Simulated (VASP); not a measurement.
Input of a VASP 6.6.1 run:

The input INCAR:

```
SYSTEM = Ba7MgTi8O24
PREC     = Accurate       ! precision mode
ENCUT    = 520            ! plane-wave cutoff, eV
EDIFF    = 1E-6           ! SCF threshold, eV
ISMEAR   = -1             ! smearing method
SIGMA    = 0.01           ! smearing width, eV
LREAL    = Auto         
LASPH    = .True.         ! aspherical terms in the spheres
NELM     = 80             ! most SCF steps
ALGO     = Fast           ! electronic algorithm
ISIF     = 2              ! what is computed and relaxed
LWAVE    = .False.        ! write WAVECAR
LCHARG   = .False.        ! write CHGCAR
GGA      = PE             ! functional
NBANDS   = 182            ! bands
```

Contents of KPOINTS:

```
Automatic mesh
0
Gamma
  3 3 3
  0 0 0
```

The input POSCAR:

```
Ba7MgTi8O24
1.0
    8.0120000000      0.0000000000      0.0000000000
    0.0000000000      8.0120000000      0.0000000000
    0.0000000000      0.0000000000      8.0120000000
Mg Ba Ti O
1 7 8 24
Direct
    0.2500000000      0.2500000000      0.2500000000
    0.2500000000      0.2500000000      0.7500000000
    0.2500000000      0.7500000000      0.2500000000
    0.2500000000      0.7500000000      0.7500000000
    0.7500000000      0.2500000000      0.2500000000
    0.7500000000      0.2500000000      0.7500000000
    0.7500000000      0.7500000000      0.2500000000
    0.7500000000      0.7500000000      0.7500000000
    0.0000000000      0.0000000000      0.0000000000
    0.0000000000      0.0000000000      0.5000000000
    0.0000000000      0.5000000000      0.0000000000
    0.0000000000      0.5000000000      0.5000000000
    0.5000000000      0.0000000000      0.0000000000
    0.5000000000      0.0000000000      0.5000000000
    0.5000000000      0.5000000000      0.0000000000
    0.5000000000      0.5000000000      0.5000000000
    0.2500000000      0.0000000000      0.0000000000
    0.2500000000      0.0000000000      0.5000000000
    0.2500000000      0.5000000000      0.0000000000
    0.2500000000      0.5000000000      0.5000000000
    0.7500000000      0.0000000000      0.0000000000
    0.7500000000      0.0000000000      0.5000000000
    0.7500000000      0.5000000000      0.0000000000
    0.7500000000      0.5000000000      0.5000000000
    0.0000000000      0.2500000000      0.0000000000
    0.0000000000      0.2500000000      0.5000000000
    0.0000000000      0.7500000000      0.0000000000
    0.0000000000      0.7500000000      0.5000000000
    0.5000000000      0.2500000000      0.0000000000
    0.5000000000      0.2500000000      0.5000000000
    0.5000000000      0.7500000000      0.0000000000
    0.5000000000      0.7500000000      0.5000000000
    0.0000000000      0.0000000000      0.2500000000
    0.0000000000      0.0000000000      0.7500000000
    0.0000000000      0.5000000000      0.2500000000
    0.0000000000      0.5000000000      0.7500000000
    0.5000000000      0.0000000000      0.2500000000
    0.5000000000      0.0000000000      0.7500000000
    0.5000000000      0.5000000000      0.2500000000
    0.5000000000      0.5000000000      0.7500000000
```

Potentials or basis: VASP PAW PBE potentials, release 64 (Mg, Ba_sv, Ti_sv, O).

Run with:

```sh
$ cat potpaw_PBE.64/Mg/POTCAR potpaw_PBE.64/Ba_sv/POTCAR potpaw_PBE.64/Ti_sv/POTCAR potpaw_PBE.64/O/POTCAR > POTCAR
$ mpirun -np 1 vasp_std > vasp.out
```

(1) What does it give for the largest force?

(2) What does it give for the pressure?

(3) Estimate the band gap on the k mesh.

Results:

(1) 0.399 eV/Å.

(2) 0.6 GPa.

(3) 1.74 eV, direct.

Caveat: spin-orbit coupling is left out, which moves the levels of the heavy elements.

Time and hardware: the PBE single point behind this (40 atoms in its input) took 26 min (wall time) on one MPI rank of AMD EPYC 9R45 (Zen 5). The host was shared with other jobs, which can slow a run.
